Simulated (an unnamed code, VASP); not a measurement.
# RhCl3 (RhCl3 monolayer (from C2/m)) in two plane-wave programs

One calculation is typed for both programs; each brings its own data sets and cutoff. How far apart do they land? The structure shown is the end of the unnamed-code relaxation below.

Program: the unnamed code. Level of theory: plane waves, with VASP 6.6.1 beside it; single point at PBEsol and single point at HSE06. Results are calculated unless marked as measured.

**1. Set-up**

The cell holds 8 atoms: 2 Rh and 6 Cl. Cell: a = 5.958 Å, b = 5.958 Å, c = 28.788 Å, α = 90.0°, β = 90.0°, γ = 120.0°. Vacuum lies along c. The height across the vacuum is the one that the program set for its solve, not the one typed.

**2. The unnamed code: relaxation, PBEsol**

The unnamed code runs on its default PAW (the set named soft_2) files.

This run makes the geometry at which the two programs are then compared.

Contents of input.yaml:

```yaml
crystal:
  lattice:
    - [5.947531, 0.0, 0.0]
    - [-2.971296, 5.152138, 0.0]
    - [0.0, 0.0, 26.49423]
  atoms:
    - { symbol: Rh, position: [0.6799902, 0.0139902, 0.5] }
    - { symbol: Rh, position: [0.0139902, 0.6799902, 0.5] }
    - { symbol: Cl, position: [0.0, 1.0, 0.5470712] }
    - { symbol: Cl, position: [0.349, 0.699, 0.5470712] }
    - { symbol: Cl, position: [0.699, 0.349, 0.5470712] }
    - { symbol: Cl, position: [0.6939803, 0.6939803, 0.4529288] }
    - { symbol: Cl, position: [0.9949803, 0.3449803, 0.4529288] }
    - { symbol: Cl, position: [0.3449803, 0.9949803, 0.4529288] }
  periodic: [true, true, false]
basis:
  ecutwfc: 420
  xc_grid: 2
hamiltonian:
  xc: pbesol
kpoints:
  mp_grid: { grid: [7, 7, 1] }
scf:
  occupations: { method: fermi_dirac, width: 0.02 }
  max_iter: 60
relax:
  f_tol: 0.005
  max_steps: 60
  cell: {}
output:
  forces: true
checkpoint:
  write: "../cell.run"
  compress: false
  write_wavefunctions: false
  write_every: 100000
```

On the command line:

```
> dft run input.yaml --threads 4 --pin off --max-ram 10362MiB --backend cpu --events-out ev --progress --plain --runs-dir out
```

Numbers of over 12 decimals in the logs are rounded to 6 here.

The program printed:

```text
Warning: crystal.periodic: the lattice vector that does not repeat stood 0.000° off the slab's normal, 26.494 Å along it as the deck builds it. The run solves the slab on a vector along the normal, 28.788 Å long, with every atom where it was (on the deck's vector they left 24.00 Å outside them, and the widest stretch free of ions among them is 1.25 Å). A fractional position that the run reports is one of the run's ce [...]
crystal.periodic: the lattice vector that does not repeat stood 0.000° off the slab's normal, 26.494 Å along it as the deck builds it. The run solves the slab on a vector along the normal, 28.788 Å long, with every atom where it was (on the deck's vector they left 24.00 Å outside them, and the widest stretch free of ions among them is 1.25 Å). A fractional position that the run reports is one of the run's cell, which [...]
Engine: dft, aarch64-unknown-linux-gnu
Pseudopotentials: kind: paw
Pseudopotential: Rh, paw, valence charge 17, recommended cutoff 420 eV (normal), Rh.paw
Pseudopotential: Cl, paw, valence charge 7, recommended cutoff 420 eV (normal), Cl.paw
Functional definition: PBEsol
  exchange = pbesol_x
  correlation = pbesol_c
Crystal: 8 atoms, lattice volume = 882.150 Å³
Basis set: ecut = 420 eV, 17177 PW (Γ), exchange–correlation on 80×80×400 points (8 copies of the dense FFT grid, shifted against one another)
Bands: 46, of which v1, the nominal top of the filled ones, is band 38 counted from 1 (37 counted from 0)
Symmetry: 4 space group operations
Space group: C2/m (ITA 12), of the structure as read, at distance tolerance 9.6e-5 Å
k-points: 16 of 49
Non-local potential: Rh, projectors of the file, l = 0: 3, l = 1: 2, l = 2: 2, l = 3: 1
Non-local potential: Cl, projectors of the file, l = 0: 2, l = 1: 2, l = 2: 2
PAW form: soft (Blöchl's): semilocal exchange-correlation on the pseudo side does not see the compensation charge
PAW frozen core: Rh, regenerated for the run's functional, and the local potential with it (the file was generated under x = pbe(κ = 0.804, μ = 0.219515), c = pbe(β = 0.066725))
[...]
relax step   2: F+E_penalty+E_count = -19047.57394311 eV  Δ(F+E_penalty+E_count) = -6.051e-2 eV  max|allowed force component| = 5.633e-2 eV/Å  Δτ_max = 0.0624 Å  P = +0.131 N/m  Ω = 881.675 Å³  energy of the carried Pulay correction = +1.503e-5 eV  fix = [c, alpha, beta]  reactions: c +0.000 N/m; alpha +0.000, beta +0.000 N/m/rad  (7 SCF iters, dr2 threshold 8.00e-7 eV, accepted)
[...]
relax step   3: F+E_penalty+E_count = -19047.57614577 eV  Δ(F+E_penalty+E_count) = -2.203e-3 eV  max|allowed force component| = 1.434e-2 eV/Å  Δτ_max = 0.0132 Å  P = +0.046 N/m  Ω = 883.484 Å³  energy of the carried Pulay correction = -4.212e-5 eV  fix = [c, alpha, beta]  reactions: c +0.000 N/m; alpha +0.000, beta +0.000 N/m/rad  (6 SCF iters, dr2 threshold 1.98e-7 eV, accepted)
[...]
relax step   4: F+E_penalty+E_count = -19047.57629375 eV  Δ(F+E_penalty+E_count) = -1.480e-4 eV  max|allowed force component| = 3.352e-3 eV/Å  Δτ_max = 0.0039 Å  P = +0.015 N/m  Ω = 885.148 Å³  energy of the carried Pulay correction = -9.459e-5 eV  fix = [c, alpha, beta]  reactions: c +0.000 N/m; alpha +0.000, beta +0.000 N/m/rad  (6 SCF iters, dr2 threshold 1.29e-8 eV, accepted)
[...]
relax step   5: F+E_penalty+E_count = -19047.57638039 eV  Δ(F+E_penalty+E_count) = -8.664e-5 eV  max|allowed force component| = 3.339e-3 eV/Å  Δτ_max = 0.0000 Å  P = +0.014 N/m  Ω = 885.148 Å³  fix = [c, alpha, beta]  reactions: c +0.000 N/m; alpha +0.000, beta +0.000 N/m/rad  stress off target by 1.69e-2 N/m on what of the cell is left free  SCF on the basis re-selected at this cell (its energy is not comparable with the rows above)  (6 SCF iters)
basis re-selected at this cell: Δ(F+E_penalty+E_count) = -8.664e-5 eV, ΔP = -0.000 N/m vs the last step (what re-selecting the basis moved, of the pressure what is left beyond the Pulay correction that the steps carried, after the strain that the cell walked since its last selection, with what the two solves' SCF thresholds leave and, on support functions, any second-order correction that the steps lacked; it is no m [...]
SCF converged after 6 iterations
Free energy (F): -19047.576380 eV
Harris-Foulkes:  -19047.576380 eV  (|F-HF|=9.51e-9)
Internal energy: -19047.576380 eV  (E = F + TS)
E sigma→0 (E₀):  -19047.576380 eV
Fermi energy:    -5.618252 eV
--- Per-component energies (eV) ---
  E_band       = -1676.422496
  E_kinetic    = 2109.957529
  E_local      = -108336.110559  (includes V_loc(G=0)·N_el)
  E_nonlocal   = 888.409706
  E_hartree    = 52733.985311
  E_xc         = -1072.824465
  E_vxc        = -1278.556546  (∫ρ·V_xc dr)
  E_paw        = -10899.027535  (= ΣΔE_a)
  E_vpaw       = -528.097137  (= ΣTr[D̂ρ^β])
  E_aug_tail   = 0.002139  (compensation charges beyond the density's cutoff)
  E_ewald      = 45527.008502
  E_core_change = 1.022992  (= ΣΔE_core)
  E_smearing   = -0.000000  (= −TS)
  E_closure    = 0.000000  (closes the sum)
  Σ components = -19047.576380   (vs F -19047.576380, Δ=0.00e0)
--- Forces (eV/Å), atoms counted from 1 ---
  atom   1  Rh     0.00177056    -0.00102280     0.00000000
  atom   2  Rh    -0.00177056     0.00102280     0.00000000
  atom   3  Cl    -0.00067144    -0.00116233     0.00333885
  atom   4  Cl    -0.00066058    -0.00230754     0.00229865
  atom   5  Cl    -0.00166893    -0.00172505     0.00229865
  atom   6  Cl     0.00067144     0.00116233    -0.00333885
  atom   7  Cl     0.00166893     0.00172505    -0.00229865
  atom   8  Cl     0.00066058     0.00230754    -0.00229865
  max |Σ_I F_I| component: 0.00e0 eV/Å
--- 2D stress c σ (N/m, compression-positive) ---
        0.012989       0.002282       0.000000
        0.002282       0.015621      -0.000000
        0.000000      -0.000000       0.000000
  P = ½ c Tr σ = 0.0143 N/m
--- Relaxed structure (4 steps of the walk, 4 accepted, 1 SCFs on fresh bases) ---
  F+E_penalty+E_count = -19047.57638039 eV   max|allowed force component| = 3.339e-3 eV/Å   (the final SCF, on the basis selected at the relaxed cell)
  cell:  # Å, volume = 885.1477 Å³
    - [5.958361, -0.00127259, 0]
    - [-2.977809, 5.160884, 0]
    - [0, 0, 28.788461]
  atoms:
    - { symbol: Rh, position: [0.680309, 0.013671, 0.460154] }
    - { symbol: Rh, position: [0.013671, 0.680309, 0.460154] }
    - { symbol: Cl, position: [-0.00450759, 0.995492, 0.505032] }
    - { symbol: Cl, position: [0.347055, 0.698751, 0.505066] }
    - { symbol: Cl, position: [0.698751, 0.347055, 0.505066] }
    - { symbol: Cl, position: [0.698488, 0.698488, 0.415275] }
    - { symbol: Cl, position: [0.995229, 0.346926, 0.415242] }
    - { symbol: Cl, position: [0.346926, 0.995229, 0.415242] }
```

The job ended after 59 s (4 threads of Arm Neoverse V1, shared host; peak memory 1.6 GiB).

The column dr2 measures how far the density is from self-consistency, as an energy; F and HF (Harris–Foulkes) agree once it is small.

**3. VASP: single point, PBEsol**

The same cell, functional, mesh and smearing now go to VASP, with its own data sets and cutoff.

Lines of VASP's logs that name or quote its potential files are left out.

Contents of INCAR:

```
SYSTEM = RhCl3
PREC = Accurate
ENCUT = 400
EDIFF = 1E-06
NELM = 100
ISMEAR = -1
SIGMA = 0.02
LREAL = .FALSE.
ALGO = Normal
GGA = PS
NBANDS = 44
LASPH = .TRUE.
LORBIT = 11
LWAVE = .FALSE.
LCHARG = .FALSE.
KPAR = 4
NCORE = 2
ISIF = 0
LDIPOL = .TRUE.
IDIPOL = 3
DIPOL = 0.5 0.5 0.46
LVHAR = .TRUE.
```

Contents of POSCAR:

```
RhCl3
1.0
    5.9583606845     -0.0012725926      0.0000000000
   -2.9778087480      5.1608835219      0.0000000000
    0.0000000000      0.0000000000     28.7884607967
Rh Cl
2 6
Direct
    0.6803093198      0.0136710052      0.4601536391
    0.0136710052      0.6803093198      0.4601536391
    0.9954924103      0.9954924103      0.5050323701
    0.3470546272      0.6987509673      0.5050655750
    0.6987509673      0.3470546272      0.5050655750
    0.6984879147      0.6984879147      0.4152749081
    0.9952293577      0.3469256978      0.4152417032
    0.3469256978      0.9952293577      0.4152417032
```

Contents of KPOINTS:

```
Automatic mesh
0
Gamma
7 7 1
0 0 0
```

PAW data sets: Rh_pv and Cl (PBE family, release 64).

On the command line:

```
> mpirun -np 8 vasp_std
```

The program printed:

```text
[banner, memory and clock lines left out]
running    8 mpi-ranks, on    1 nodes
 distrk:  each k-point on    2 cores,    4 groups
 distr:  one band on    2 cores,    1 groups

 POSCAR found type information on POSCAR RhCl
 POSCAR found :  2 types and       8 ions
|                                                                             |
|               ----> ADVICE to this user running VASP <----                  |
|                                                                             |
|     You enforced a specific xc type in the INCAR file but a different       |
|     [... a line on the potential file left out ...]
|     I HOPE YOU KNOW WHAT YOU ARE DOING!                                     |
|                                                                             |

 LDA part: xc-table for (Slater+PW92), standard interpolation
 POSCAR, INCAR and KPOINTS ok, starting setup
 FFT: planning ... GRIDC
 FFT: planning ... GRID_SOFT
 FFT: planning ... GRID
 WAVECAR not read
 entering main loop
       N       E                     dE             d eps       ncg     rms          rms(c)
DAV:   1     0.608812244143E+03    0.60881E+03   -0.26911E+04  1696   0.982E+02
DAV:   2     0.720430139537E+02   -0.53677E+03   -0.52079E+03  2124   0.232E+02
DAV:   3    -0.324825371890E+02   -0.10453E+03   -0.10390E+03  1744   0.102E+02
DAV:   4    -0.354960885923E+02   -0.30136E+01   -0.29922E+01  1612   0.215E+01
DAV:   5    -0.355660207350E+02   -0.69932E-01   -0.69902E-01  1744   0.333E+00    0.246E+01
DAV:   6    -0.340397999716E+02    0.15262E+01   -0.11733E+01  1512   0.253E+01    0.134E+01
DAV:   7    -0.338684894173E+02    0.17131E+00   -0.54763E+00  1464   0.223E+01    0.785E+00
DAV:   8    -0.335423253399E+02    0.32616E+00   -0.75418E-01  1468   0.705E+00    0.148E+00
DAV:   9    -0.335231171804E+02    0.19208E-01   -0.13499E-01  1512   0.235E+00    0.633E-01
DAV:  10    -0.335245535078E+02   -0.14363E-02   -0.11303E-02  1488   0.601E-01    0.309E-01
DAV:  11    -0.335245353542E+02    0.18154E-04   -0.16981E-03  1616   0.286E-01    0.136E-01
DAV:  12    -0.335244322834E+02    0.10307E-03   -0.47154E-04  1500   0.157E-01    0.587E-02
DAV:  13    -0.335244646226E+02   -0.32339E-04   -0.94603E-05  1588   0.375E-02    0.279E-02
DAV:  14    -0.335245625130E+02   -0.97890E-04   -0.53496E-05  1568   0.337E-02    0.107E-02
DAV:  15    -0.335246473472E+02   -0.84834E-04   -0.77258E-06  1472   0.996E-03    0.135E-02
DAV:  16    -0.335248105289E+02   -0.16318E-03   -0.23109E-05  1520   0.137E-02    0.107E-02
DAV:  17    -0.335248486869E+02   -0.38158E-04   -0.18620E-06  1212   0.466E-03    0.596E-03
DAV:  18    -0.335248983292E+02   -0.49642E-04   -0.26427E-06  1164   0.699E-03    0.641E-03
DAV:  19    -0.335249056802E+02   -0.73509E-05   -0.17274E-07   852   0.234E-03    0.498E-03
DAV:  20    -0.335249179529E+02   -0.12273E-04   -0.43912E-07   860   0.368E-03    0.123E-03
DAV:  21    -0.335249226999E+02   -0.47470E-05   -0.98456E-08   852   0.156E-03    0.670E-04
DAV:  22    -0.335249275654E+02   -0.48655E-05   -0.13900E-07   932   0.112E-03    0.741E-04
DAV:  23    -0.335249305489E+02   -0.29835E-05   -0.40959E-08   820   0.605E-04    0.830E-04
DAV:  24    -0.335249314931E+02   -0.94418E-06   -0.19457E-08   824   0.471E-04
   1 F= -.33524931E+02 E0= -.33524931E+02  d E =-.130662E-13
```

OUTCAR, selected parts (step 3):

```text
ion  position               nearest neighbor table
   1  0.680  0.014  0.460-   4 2.33   7 2.33   3 2.33   6 2.33   8 2.33   5 2.33
   2  0.014  0.680  0.460-   8 2.33   5 2.33   6 2.33   3 2.33   4 2.33   7 2.33
   3  0.995  0.995  0.505-   1 2.33   2 2.33
   4  0.347  0.699  0.505-   1 2.33   2 2.33
   5  0.699  0.347  0.505-   2 2.33   1 2.33
   6  0.698  0.698  0.415-   2 2.33   1 2.33
   7  0.995  0.347  0.415-   1 2.33   2 2.33
   8  0.347  0.995  0.415-   2 2.33   1 2.33

  LATTYP: Found a base centered orthorhombic cell.
 ALAT       =     5.9586302778
 B/A-ratio  =     1.7319463725
 C/A-ratio  =     4.8313890029

 Subroutine GETGRP returns: Found  4 space group operations
 (whereof  2 operations were pure point group operations)

The static configuration has the point symmetry C_1h.
 The point group associated with its full space group is C_2h.

 Found     16 irreducible k-points:

   k-points           NKPTS =     16   k-points in BZ     NKDIM =     16   number of bands    NBANDS=     44

   dimension x,y,z NGX =    40 NGY =   40 NGZ =  192
   dimension x,y,z NGXF=    80 NGYF=   80 NGZF=  384

   ENCUT  =  400.0 eV  29.40 Ry    5.42 a.u.   9.72  9.72 46.95*2*pi/ulx,y,z

   NELECT =      72.0000    total number of electrons

 k-points in reciprocal lattice and weights: Automatic mesh
   0.00000000  0.00000000  0.00000000       0.020
   0.14285714  0.00000000  0.00000000       0.082
   0.28571429  0.00000000  0.00000000       0.082
   0.42857143 -0.00000000  0.00000000       0.082
   0.14285714  0.14285714  0.00000000       0.041
   0.28571429  0.14285714  0.00000000       0.082
   0.42857143  0.14285714  0.00000000       0.082
  -0.42857143  0.14285714  0.00000000       0.082
  -0.28571429  0.14285714  0.00000000       0.082
[...]
0.42857143  0.42857143  0.00000000       0.041
  -0.42857143  0.42857143  0.00000000       0.041

 dipolmoment           0.000000      0.000000      0.000010 electrons x Angstroem

 average (electrostatic) potential at core
       1 -86.6060       2 -86.6060       3-100.1233       4-100.1235       5-100.1235
       6-100.1233       7-100.1235       8-100.1235

 E-fermi :  -4.0366

 k-point     1 :       0.0000    0.0000    0.0000
  band No.  band energies     occupation
    ...
     32      -5.3317      2.00000
     33      -5.3311      2.00000
     34      -5.0739      2.00000
     35      -4.8468      2.00000
     36      -4.8465      2.00000
     37      -2.8385      0.00000
     38      -2.8369      0.00000
     39      -2.5009      0.00000
     40      -2.4999      0.00000
     41       1.0035      0.00000
    ...

 k-point     2 :       0.1429    0.0000    0.0000
  band No.  band energies     occupation
    ...
     32      -5.2825      2.00000
     33      -5.2424      2.00000
     34      -4.9996      2.00000
     35      -4.8666      2.00000
     36      -4.8187      2.00000
     37      -2.8400      0.00000
     38      -2.8186      0.00000
     39      -2.6149      0.00000
     40      -2.5226      0.00000
     41       1.1863      0.00000
    ...

 k-point     3 :       0.2857    0.0000    0.0000
  band No.  band energies     occupation
    ...
     32      -5.2759      2.00000
     33      -5.2185      2.00000
     34      -4.9292      2.00000
     35      -4.8549      2.00000
     36      -4.7185      2.00000
     37      -2.8334      0.00000
     38      -2.7983      0.00000
     39      -2.7476      0.00000
     40      -2.5918      0.00000
     41       1.6538      0.00000
    ...

  energy-cutoff  :      400.00
  volume of cell :      885.15
      direct lattice vectors                 reciprocal lattice vectors
     5.958360684 -0.001272593  0.000000000     0.167852083  0.096849967  0.000000000
    -2.977808748  5.160883522  0.000000000     0.000041390  0.193789154  0.000000000
     0.000000000  0.000000000 28.788460797     0.000000000  0.000000000  0.034736140

 POSITION                                       TOTAL-FORCE (eV/Angst)
 -----------------------------------------------------------------------------------
      4.01282      0.06969     13.24711         0.001353     -0.000782     -0.000000
     -1.94437      3.51098     13.24711        -0.001353      0.000782     -0.000000
      2.96712      5.13635     14.53910        -0.005262     -0.009109     -0.011467
     -0.01287      3.60573     14.54006        -0.005238      0.005364     -0.012535
      3.12995      1.79022     14.54006         0.007263     -0.001857     -0.012535
      2.08188      3.60393     11.95513         0.005262      0.009109      0.011467
      4.89686      1.78918     11.95417        -0.007263      0.001857      0.012535
     -0.89649      5.13582     11.95417         0.005238     -0.005364      0.012535
 -----------------------------------------------------------------------------------
    total drift:                               -0.000007     -0.000012      0.000072

  FREE ENERGIE OF THE ION-ELECTRON SYSTEM (eV)
  ---------------------------------------------------
  free  energy   TOTEN  =       -33.5249314931 eV

  energy  without entropy=      -33.5249314931  energy(sigma->0) =      -33.52493149

 vacuum level on the upper side and lower side of the slab         1.826         1.826

 total charge
# of ion       s       p       d       tot
------------------------------------------
    1        0.332   6.308   7.098  13.738
    2        0.332   6.308   7.098  13.738
    3        1.595   3.440   0.000   5.036
    4        1.595   3.440   0.000   5.036
    5        1.595   3.440   0.000   5.036
    6        1.595   3.440   0.000   5.036
    7        1.595   3.440   0.000   5.036
    8        1.595   3.440   0.000   5.036
--------------------------------------------------
tot         10.236  33.259  14.196  57.690

[... 3 further parts left out ...]
```

This run has no spin polarisation, although Rh can carry a moment.

**4. Side by side**

Known differences besides the PAW data sets themselves: the unnamed code cuts the interaction across the vacuum, VASP repeats the sheet with a dipole correction; the data sets hold 76 valence electrons in the unnamed code (default PAW (the set named soft_2) files) and 72 in VASP; the cutoff is 420 eV in the unnamed code and 400 eV in VASP; the unnamed code makes its cores anew for this functional, VASP keeps those of its PBE data sets. Total energies have different zeros and are not compared.

The two programs side by side:

```csv
quantity,unnamed code,VASP,difference
gap on the k mesh (eV),1.767,1.770,-0.003
```

At this near-relaxed geometry the largest component of a force difference is 15 meV/Å.

(Continued in part 2 of 2.)

[Lines on the potential files, build, host, timing and source positions are cut from VASP's logs without a mark.]

[Logs are printed without paths, hosts, clocks, repeated set-up lines and the standing remarks that a program may print on its own settings, such as how far it seeks lower states.]

[Hosts, paths, dates, database ids (printed as entryN), source tags and the programs' standing remarks are cut or masked in the printed files.]
